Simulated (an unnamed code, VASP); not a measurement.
# Ga36N35O in two plane-wave programs, part 2 of 2

One calculation is typed for both programs; each brings its own data sets and cutoff. How far apart do they land?  The structure shown is the end of the VASP relaxation below.

VASP 6.6.1 and the unnamed code.

So far: Starting point; VASP: relaxation, PBEsol.

### 3. The unnamed code: single point, PBEsol

Level of this step: the unnamed code beside VASP: Kohn-Sham DFT, plane waves, PBEsol (unnamed code).

The unnamed code runs on its default PAW (the set named soft_2) files.

The same cell, functional, mesh and smearing now go to the unnamed code, which takes its cutoff from its data sets.

File input.yaml:

```yaml
crystal:
  lattice:
    - [9.65193195, 0.0, 0.0]
    - [-4.82596597, 8.35881826, 0.0]
    - [0.0, 0.0, 10.4725957]
  atoms:
    - { symbol: Ga, position: [0.22192629, 0.11089529, 0.24218546], spin: 0.6 }
    - { symbol: Ga, position: [0.22209261, 0.11100982, 0.75046521] }
    - { symbol: Ga, position: [0.22272357, 0.44502017, 0.24920857] }
    - { symbol: Ga, position: [0.22252456, 0.44491639, 0.7500033] }
    - { symbol: Ga, position: [0.22287166, 0.77750206, 0.24913636] }
    - { symbol: Ga, position: [0.22276435, 0.77742119, 0.75008034] }
    - { symbol: Ga, position: [0.55553906, 0.11050641, 0.24916562] }
    - { symbol: Ga, position: [0.5557893, 0.11070636, 0.74992448] }
    - { symbol: Ga, position: [0.55562552, 0.44503733, 0.24917639] }
    - { symbol: Ga, position: [0.55589388, 0.44501422, 0.74996918] }
    - { symbol: Ga, position: [0.55560366, 0.77769699, 0.24948513] }
    - { symbol: Ga, position: [0.55562719, 0.77753883, 0.75000044] }
    - { symbol: Ga, position: [0.8878925, 0.11037968, 0.24913671] }
    - { symbol: Ga, position: [0.88810261, 0.11067978, 0.74994383] }
    - { symbol: Ga, position: [0.88895071, 0.44436315, 0.24948253] }
    - { symbol: Ga, position: [0.8888639, 0.44442839, 0.74963059] }
    - { symbol: Ga, position: [0.88818124, 0.77743277, 0.24917757] }
    - { symbol: Ga, position: [0.88843113, 0.77748249, 0.74990857] }
    - { symbol: Ga, position: [0.10763456, 0.22559894, 0.50150942] }
    - { symbol: Ga, position: [0.11055734, 0.22243744, 0.99880592] }
    - { symbol: Ga, position: [0.11125219, 0.55565076, 0.49970581] }
    - { symbol: Ga, position: [0.11085848, 0.5552549, 0.99955199] }
    - { symbol: Ga, position: [0.10778461, 0.88206249, 0.50149884], spin: 0.6 }
    - { symbol: Ga, position: [0.11071664, 0.88797615, 0.9987741] }
    - { symbol: Ga, position: [0.4511876, 0.22553344, 0.5015248], spin: 0.6 }
    - { symbol: Ga, position: [0.44503186, 0.22244603, 0.99875006] }
    - { symbol: Ga, position: [0.44483952, 0.55616399, 0.50062727] }
    - { symbol: Ga, position: [0.44450676, 0.5555239, 0.99938851] }
    - { symbol: Ga, position: [0.44504354, 0.88862148, 0.50055644] }
    - { symbol: Ga, position: [0.44468702, 0.88870022, 0.99938239] }
    - { symbol: Ga, position: [0.77797101, 0.22260463, 0.49957836] }
    - { symbol: Ga, position: [0.77773851, 0.22239897, 0.99951979] }
    - { symbol: Ga, position: [0.77794179, 0.5555318, 0.49950478] }
    - { symbol: Ga, position: [0.77792406, 0.55522166, 0.99960274] }
    - { symbol: Ga, position: [0.77722918, 0.888575, 0.50062644] }
    - { symbol: Ga, position: [0.77769267, 0.88865417, 0.99924738] }
    - { symbol: O, position: [0.22218654, 0.11106452, 0.4372875], spin: 0.6 }
    - { symbol: "N", position: [0.22202607, 0.11095498, 0.93859588] }
    - { symbol: "N", position: [0.22296468, 0.44432814, 0.43773107] }
    - { symbol: "N", position: [0.22218707, 0.44437757, 0.93805765] }
    - { symbol: "N", position: [0.22310038, 0.77863092, 0.43767236] }
    - { symbol: "N", position: [0.22231749, 0.7775517, 0.93815638] }
    - { symbol: "N", position: [0.55487207, 0.11047444, 0.43770425] }
    - { symbol: "N", position: [0.55556685, 0.11099445, 0.93799361] }
    - { symbol: "N", position: [0.55481797, 0.44428318, 0.43771287] }
    - { symbol: "N", position: [0.55571583, 0.4444405, 0.93804342] }
    - { symbol: "N", position: [0.55568075, 0.77773702, 0.43806901] }
    - { symbol: "N", position: [0.55557591, 0.77756369, 0.93803197] }
    - { symbol: "N", position: [0.88892102, 0.11045526, 0.43770962] }
    - { symbol: "N", position: [0.88856234, 0.11100412, 0.93797706] }
    - { symbol: "N", position: [0.8891668, 0.44463185, 0.4379602] }
    - { symbol: "N", position: [0.8889041, 0.444335, 0.93785524] }
    - { symbol: "N", position: [0.88909738, 0.77860845, 0.43769766] }
    - { symbol: "N", position: [0.88878444, 0.77742918, 0.93799981] }
    - { symbol: "N", position: [0.11066787, 0.22226799, 0.18859296] }
    - { symbol: "N", position: [0.11130113, 0.22177336, 0.68795346] }
    - { symbol: "N", position: [0.11109347, 0.55543462, 0.18817441] }
    - { symbol: "N", position: [0.11119991, 0.55549668, 0.68779191] }
    - { symbol: "N", position: [0.11088917, 0.88829167, 0.18859009] }
    - { symbol: "N", position: [0.11161213, 0.88947493, 0.68795679] }
    - { symbol: "N", position: [0.44461557, 0.22230649, 0.18856072] }
    - { symbol: "N", position: [0.44369112, 0.22182682, 0.68795677] }
    - { symbol: "N", position: [0.44447842, 0.55563234, 0.18792075] }
    - { symbol: "N", position: [0.444436, 0.55545464, 0.68838911] }
    - { symbol: "N", position: [0.44462561, 0.88876793, 0.1879152] }
    - { symbol: "N", position: [0.44465023, 0.88873019, 0.68837264] }
    - { symbol: "N", position: [0.77761377, 0.22217293, 0.18817072] }
    - { symbol: "N", position: [0.77770265, 0.22214221, 0.6876389] }
    - { symbol: "N", position: [0.77774044, 0.55537486, 0.1882165] }
    - { symbol: "N", position: [0.77783904, 0.55553873, 0.68761179] }
    - { symbol: "N", position: [0.77764226, 0.88863574, 0.18782484] }
    - { symbol: "N", position: [0.77773392, 0.88872925, 0.688395] }
hamiltonian:
  xc: pbesol
  pseudopotentials: { kind: paw }
magnetization:
  spin_polarized: true
kpoints:
  mp_grid: { grid: [2, 2, 1] }
scf:
  occupations: { method: gaussian, width: 0.05 }
  n_extra_bands: 25
output:
  forces: true
  eigenvalues: true
```

Started as:

```bash
dft run input.yaml --threads 16 --pin off --max-ram 36864MiB --backend cpu --events-out ev --progress --plain --runs-dir out
```

Numbers of over 12 decimals in the logs are rounded to 6 here.

The program printed:

```text
Warning: the band count 350 (scf.n_extra_bands) hosts the net moment |M| = 2.4000 μB (N_el = 649) but caps the reachable moment at 2·n_bands − N_el = 51.0000 μB, below the 398 bands that the automatic rule leaves for it — a moment growing past the seed, or the majority channel's smearing tail, pins there with fewer empty majority states than that count leaves; raise or omit scf.n_extra_bands unless the cap is intended
scf.n_extra_bands = 25 over 325 filled bands (N_el = 649.0): the run solves 350 bands
Engine: dft, aarch64-unknown-linux-gnu
Pseudopotentials: kind: paw
Pseudopotential: Ga, paw, valence charge 13, recommended cutoff 420 eV (normal), Ga.paw
Pseudopotential: O, paw, valence charge 6, recommended cutoff 420 eV (normal), O.paw
Pseudopotential: N, paw, valence charge 5, recommended cutoff 420 eV (normal), N.paw
Functional definition: PBEsol
  exchange = pbesol_x
  correlation = pbesol_c
Crystal: 72 atoms, lattice volume = 844.916 Å³
Basis set: ecut = 420 eV, 16505 PW (Γ), exchange–correlation on 144×144×144 points (8 copies of the dense FFT grid, shifted against one another)
Bands: 350, of which v1, the nominal top of the filled ones, is band 325 counted from 1 (324 counted from 0)
Symmetry: 1 space group operations
Space group: P1 (ITA 1), of the structure as read, at distance tolerance 9.5e-5 Å
Magnetic group: BNS 1.1 (UNI 1), of the structure as read, at distance tolerance 9.5e-5 Å
k-points: 4
Non-local potential: Ga, projectors of the file, l = 0: 2, l = 1: 2, l = 2: 3, l = 3: 1
Non-local potential: O, projectors of the file, l = 0: 2, l = 1: 2, l = 2: 1
Non-local potential: N, projectors of the file, l = 0: 2, l = 1: 2, l = 2: 1
PAW form: soft (Blöchl's): semilocal exchange-correlation on the pseudo side does not see the compensation charge
PAW frozen core: Ga, regenerated for the run's functional, and the local potential with it (the file was generated under x = pbe(κ = 0.804, μ = 0.219515), c = pbe(β = 0.066725))
PAW frozen core: O, regenerated for the run's functional, and the local potential with it (the file was generated under x = pbe(κ = 0.804, μ = 0.219515), c = pbe(β = 0.066725))
PAW frozen core: N, regenerated for the run's functional, and the local potential with it (the file was generated under x = pbe(κ = 0.804, μ = 0.219515), c = pbe(β = 0.066725))
PAW one-centre angular grid: Ga, 590 points (default); XC on 64 Gauss nodes
PAW one-centre angular grid: O, 110 points (default); XC on 64 Gauss nodes
PAW one-centre angular grid: N, 110 points (default); XC on 64 Gauss nodes
Initial density: superposition of atomic densities (chi_scale 0.1, normalization cell, long waves kept (reshape's long-wave potential 0.24 eV rms))
Starting moments: Σ|m| = 2.4 μB on 4 of 72 sites
Initial wavefunctions: pseudopotential atomic-orbital guess
Functional: x = pbesol(κ = 0.804, μ = 0.123457), c = pbesol(β = 0.046)
SCF iter   1: F=—  HF=-148624.467232 eV  |F-HF|=—  |Δ(HF+E_count)|=         —  Δρ=5.24e-2 (↑5.04e-2 ↓5.24e-2)  dr2=8.16e1  dr2_m=2.43e0  M=0.177 μB ∫|m|=0.381 μB  β_m=0.30  ethr=3.10e-3  ⟨swp⟩=6.0  Hψ=9497  notcnv=0
preconditioner: auto → Resta (q_TF=auto, 2.611 Å⁻¹)  ε∞=5.7  [insulator: Δε(μ)=1.342 eV  Ē_g=15.082 eV  σ=0.050 eV  W_gap=0.65  n_scr=242 (ndim 8)  ℏωp=32.5 eV  f_vac=0.000  D(μ)=18.87/eV (n_scr^D=120)  ε∞_Penn≈5.7]
spin=Collinear: Resta preconditioning applied to the charge; magnetization (m = ρ↑ − ρ↓) channel mixes plain (no charge-response kernel on spin).
SCF iter   2: F=—  HF=-148609.507304 eV  |F-HF|=—  |Δ(HF+E_count)|=    1.50e1  Δρ=3.21e-2 (↑2.92e-2 ↓3.21e-2)  dr2=2.49e1  dr2_m=1.23e0  M=0.187 μB ∫|m|=0.304 μB  β_m=0.30  ethr=3.10e-3  ⟨swp⟩=2.4  Hψ=6134  notcnv=0  defer=150
SCF iter   3: F=—  HF=-148603.782997 eV  |F-HF|=—  |Δ(HF+E_count)|=    5.72e0  Δρ=1.73e-2 (↑1.51e-2 ↓1.73e-2)  dr2=3.76e0  dr2_m=6.24e-1  M=0.206 μB ∫|m|=0.257 μB  β_m=0.30  ethr=3.10e-3  ⟨swp⟩=3.0  Hψ=4231  notcnv=0  defer=135
SCF iter   4: F=—  HF=-148602.955651 eV  |F-HF|=—  |Δ(HF+E_count)|=   8.27e-1  Δρ=8.26e-3 (↑8.26e-3 ↓8.04e-3)  dr2=6.05e-1  dr2_m=3.14e-1  M=0.204 μB ∫|m|=0.232 μB  β_m=0.30  ethr=5.80e-4  ⟨swp⟩=2.9  Hψ=5773  notcnv=0  defer=132
SCF iter   5: F=—  HF=-148602.901526 eV  |F-HF|=—  |Δ(HF+E_count)|=   5.41e-2  Δρ=5.46e-3 (↑5.46e-3 ↓4.50e-3)  dr2=8.07e-2  dr2_m=1.60e-1  M=0.185 μB ∫|m|=0.208 μB  β_m=0.30  ethr=9.32e-5  ⟨swp⟩=2.8  Hψ=3795  notcnv=0  defer=132
SCF iter   6: F=—  HF=-148602.930329 eV  |F-HF|=—  |Δ(HF+E_count)|=   2.88e-2  Δρ=3.57e-3 (↑3.57e-3 ↓3.39e-3)  dr2=2.92e-2  dr2_m=8.17e-2  M=0.163 μB ∫|m|=0.181 μB  β_m=0.30  ethr=1.24e-5  ⟨swp⟩=2.0  Hψ=5233  notcnv=0  defer=132
SCF iter   7: F=—  HF=-148602.946654 eV  |F-HF|=—  |Δ(HF+E_count)|=   1.63e-2  Δρ=2.41e-3 (↑2.26e-3 ↓2.41e-3)  dr2=1.35e-3  dr2_m=4.20e-2  M=0.142 μB ∫|m|=0.157 μB  β_m=0.30  ethr=4.50e-6  ⟨swp⟩=2.4  Hψ=5158  notcnv=0  defer=132
Mixer restart at iter 7: flushing history
spin-set hold released at iteration 7 (site moments contracting): the magnetisation degrees of freedom join the quasi-Newton model from the next iteration; the mixer history was flushed
[...]
SCF iter  12: F=—  HF=-148602.954804 eV  |F-HF|=—  |Δ(HF+E_count)|=   5.01e-6  Δρ=2.20e-5 (↑1.54e-5 ↓2.20e-5)  dr2=2.04e-6  dr2_m=2.31e-6  M=0.024 μB ∫|m|=0.027 μB  β_m=0.92  ethr=3.40e-9  ⟨swp⟩=2.0  Hψ=5268  notcnv=0  defer=132
SCF iter  13: F=—  HF=-148602.954808 eV  |F-HF|=—  |Δ(HF+E_count)|=   4.55e-6  Δρ=1.38e-5 (↑1.38e-5 ↓1.14e-5)  dr2=4.94e-7  dr2_m=1.11e-6  M=0.017 μB ∫|m|=0.019 μB  β_m=0.96  ethr=3.15e-10  ⟨swp⟩=2.0  Hψ=5268  notcnv=0  defer=132
SCF iter  14: F=—  HF=-148602.954812 eV  |F-HF|=—  |Δ(HF+E_count)|=   3.95e-6  Δρ=8.34e-6 (↑8.34e-6 ↓6.19e-6)  dr2=8.43e-7  dr2_m=2.01e-7  M=0.007 μB ∫|m|=0.008 μB  β_m=0.84  ethr=7.60e-11  ⟨swp⟩=3.0  Hψ=6848  notcnv=0  defer=132
SCF iter  15: F=—  HF=-148602.954813 eV  |F-HF|=—  |Δ(HF+E_count)|=   4.77e-7  Δρ=2.23e-6 (↑1.74e-6 ↓2.23e-6)  dr2=4.56e-8  dr2_m=1.94e-8  M=0.002 μB ∫|m|=0.003 μB  β_m=0.92  ethr=1.54e-11  ⟨swp⟩=9.6  Hψ=13616  notcnv=0
SCF iter  16: F=—  HF=-148602.954813 eV  |F-HF|=—  |Δ(HF+E_count)|=   9.23e-8  Δρ=1.02e-6 (↑1.02e-6 ↓8.79e-7)  dr2=2.30e-8  dr2_m=1.21e-9  M=0.001 μB ∫|m|=0.001 μB  β_m=0.76  ethr=7.02e-12  ⟨swp⟩=4.0  Hψ=9105  notcnv=0
SCF iter  17: F=-148602.954813 eV  HF=-148602.954813 eV  |F-HF|=6.98e-10  |Δ(HF+E_count)|=   2.47e-9  Δρ=2.75e-7 (↑2.41e-7 ↓2.75e-7)  dr2=1.94e-9  dr2_m=1.84e-10  M=0.000 μB ∫|m|=0.000 μB  ethr=3.54e-12  ⟨swp⟩=3.0  Hψ=7982  notcnv=0
SCF 1 converged in 17 iterations: F = -148602.954813 eV  dr2 = 1.94e-9
  greatest PAW one-centre occupation: 0.996 electrons in one spin orbital (limit 2), on the Ga atom at site 0 (counted from 0), in its partial waves of l = 2
WARN: the starting moments were not kept: the SCF closed with an absolute magnetisation of 1.4e-4 μB, where they sum to 2.4 μB in size (4 sites). That is at most 0.1 of that sum. Measured as dr2_m measures the in/out step, that magnetisation stands 4.6e-10 eV from none, at or under the dr2_threshold of 1.0e-7 eV: it is no larger than a step whose dr2_m would equal this threshold. The system may hold no moment; this S [...]
SCF converged after 17 iterations
Magnetization: 0.0001 μB (324.5001 up, 324.4999 down)
Absolute magnetization: 0.0001 μB (∫|ρ↑−ρ↓|, with the PAW one-centre terms)
Spin contamination: 0.0000 ħ² per cell (⟨S²⟩ above its minimum at these occupations)
Per-site moments (μB) at R_I (Å): [(1.3411651823318108e-6, 0.801701), (6.554124107852065e-8, 0.810181), (5.2984297861147135e-8, 0.809156), (1.9141162443846762e-7, 0.810129), (5.2265537478306146e-8, 0.809059), (1.9131754330067208e-7, 0.810178), (5.181956496493816e-8, 0.809049), (1.9089286107728425e-7, 0.810250), (5.072797905486158e-8, 0.809069), (1.9105454055487062e-7, 0.810039), (6.550289492456022e-8, 0.810512), (8.4 [...]
Free energy (F): -148602.954813 eV
Harris-Foulkes:  -148602.954813 eV  (|F-HF|=6.98e-10)
Internal energy: -148602.935530 eV  (E = F + TS)
E sigma→0 (E₀):  -148602.945172 eV
Entropy (-TS):   -0.019283 eV (-0.268 meV/atom)
Fermi energy:    12.094509 eV
--- Per-component energies (eV) ---
  E_band       = -520.676360
  E_kinetic    = 8884.543274
  E_local      = -71163.548947  (includes V_loc(G=0)·N_el)
  E_nonlocal   = 17118.929417
  E_hartree    = 32608.108124
  E_xc         = -4595.504326
  E_vxc        = -4817.346084  (∫ρ·V_xc dr)
  E_paw        = -74766.495977  (= ΣΔE_a)
  E_vpaw       = -15759.480894  (= ΣTr[D̂ρ^β])
  E_aug_tail   = 0.004675  (compensation charges beyond the density's cutoff)
  E_ewald      = -56721.057718
  E_core_change = 32.085948  (= ΣΔE_core)
  E_smearing   = -0.019283  (= −TS)
  E_closure    = 0.000000  (closes the sum)
  Σ components = -148602.954813   (vs F -148602.954813, Δ=0.00e0)
--- Forces (eV/Å), atoms counted from 1 ---
  atom   1  Ga     0.00918206     0.00681904    -0.19441183
  atom   2  Ga     0.00534920     0.00230888     0.00214508
  atom   3  Ga    -0.00109233     0.01143291    -0.03229948
  atom   4  Ga     0.00703739     0.01037368     0.02268166
  atom   5  Ga     0.00387366    -0.00416122    -0.02804094
  atom   6  Ga     0.00765301     0.00252688     0.01704072
  atom   7  Ga     0.01557324    -0.00223897    -0.02909316
  atom   8  Ga     0.00721235    -0.01578533     0.02192028
  atom   9  Ga     0.00334107     0.00997709    -0.02993074
  atom  10  Ga    -0.00348049     0.00866020     0.02072276
  atom  11  Ga     0.00310365    -0.00068099    -0.00244583
  atom  12  Ga    -0.00957213     0.00871356     0.02750205
  atom  13  Ga    -0.00205651    -0.00288454    -0.02728950
  atom  14  Ga    -0.00139858    -0.01041830     0.02140644
  atom  15  Ga    -0.00432180     0.00038404    -0.01307587
  atom  16  Ga     0.00835241    -0.00459416     0.01551027
  atom  17  Ga    -0.01388579    -0.00028086    -0.03372727
  atom  18  Ga    -0.01384227    -0.00813858     0.02670503
  atom  19  Ga    -0.17132408     0.10005314     0.07137262
  atom  20  Ga    -0.00354859    -0.00116296     0.00159044
  atom  21  Ga    -0.01695809    -0.01231739     0.02353938
  atom  22  Ga     0.00087320     0.00580932     0.01299012
  atom  23  Ga     0.00924538    -0.20079440     0.07312557
  atom  24  Ga     0.00297659    -0.00114859     0.00684185
[...]
atom  65  N     -0.00669041     0.00065076     0.00254228
  atom  66  N     -0.00354078     0.00157852    -0.01961967
  atom  67  N      0.00397861    -0.00451868    -0.00140997
  atom  68  N     -0.00143961     0.00661968    -0.00666329
  atom  69  N     -0.00333355     0.00169072     0.00031018
  atom  70  N     -0.00816066     0.00136771    -0.00818592
  atom  71  N      0.00109728     0.00555093     0.00668234
  atom  72  N      0.00101582     0.00153310    -0.02149762
  max |Σ_I F_I| component: 1.02e-5 eV/Å
--- Band table (eV; the first three rows and the last of 8) ---
  k-point 0 ↑: bands = [... 321 lower, 9.0761, 9.1267, 9.1271, 10.6763, 12.5920, 13.0941, 13.1705, 13.3216, ... 21 higher]
  k-point 1 ↑: bands = [... 321 lower, 8.8419, 8.8557, 8.9293, 12.1098, 12.3102, 13.0841, 13.3460, 13.5559, ... 21 higher]
  k-point 2 ↑: bands = [... 321 lower, 8.8416, 8.8556, 8.9292, 12.1097, 12.3100, 13.0835, 13.3449, 13.5557, ... 21 higher]
  k-point 3 ↓: bands = [... 321 lower, 8.8419, 8.8559, 8.9295, 12.1097, 12.3103, 13.0834, 13.3457, 13.5562, ... 21 higher]
```

The job ended after 48 s (16 threads of Arm Neoverse V1, shared host; peak memory 9 GiB).

### 4. Side by side

Known differences besides the PAW data sets themselves: the data sets hold 649 valence electrons in the unnamed code (default PAW (the set named soft_2) files) and 289 in VASP; the cutoff is 420 eV in the unnamed code and 400 eV in VASP (PREC = Normal, projectors in real space); the unnamed code makes its cores anew for this functional, VASP keeps those of its PBE data sets; VASP leaves aspherical gradient terms in its spheres out (LASPH is not set), the unnamed code keeps them. Total energies have different zeros and are not compared.

At this near-relaxed geometry the largest component of a force difference is 218 meV/Å.

### 5. What moves the difference

The difference is large enough to ask for its cause, so further runs change the set-up of one program at a time, as the table lists.

```tsv
run	r.m.s. force difference (meV/Å)
as above	32
cores kept as stored, as VASP does, whose cores stay as stored	32
norm-conserving potentials (cutoff 1143 eV)	31
```

Wall times of the further runs, in the table's order: the unnamed code 48 s and the unnamed code 3 min, on 16 threads of Arm Neoverse V1, shared host.

### 6. Results

```json
{
 "r.m.s. force difference (single point, PBEsol)": "32 meV/Å"
}
```

**Reading.** The r.m.s. force difference is 32 meV/Å (single point, PBEsol), beyond the 12 meV/Å picked in this series as the mark of a large difference. For single point, PBEsol: no further run halves the r.m.s. force difference; only the unnamed code's side was varied. 1 further run on this material is not shown. How closely two codes agree says nothing of how well the functional describes the real material.

[Lines on the potential files, build, host, timing and source positions are cut from VASP's logs without a mark.]

[Logs are printed without paths, hosts, clocks, repeated set-up lines and the standing remarks that a program may print on its own settings, such as how far it seeks lower states.]

[Hosts, paths, dates, database ids (printed as entryN), source tags and the programs' standing remarks are cut or masked in the printed files.]
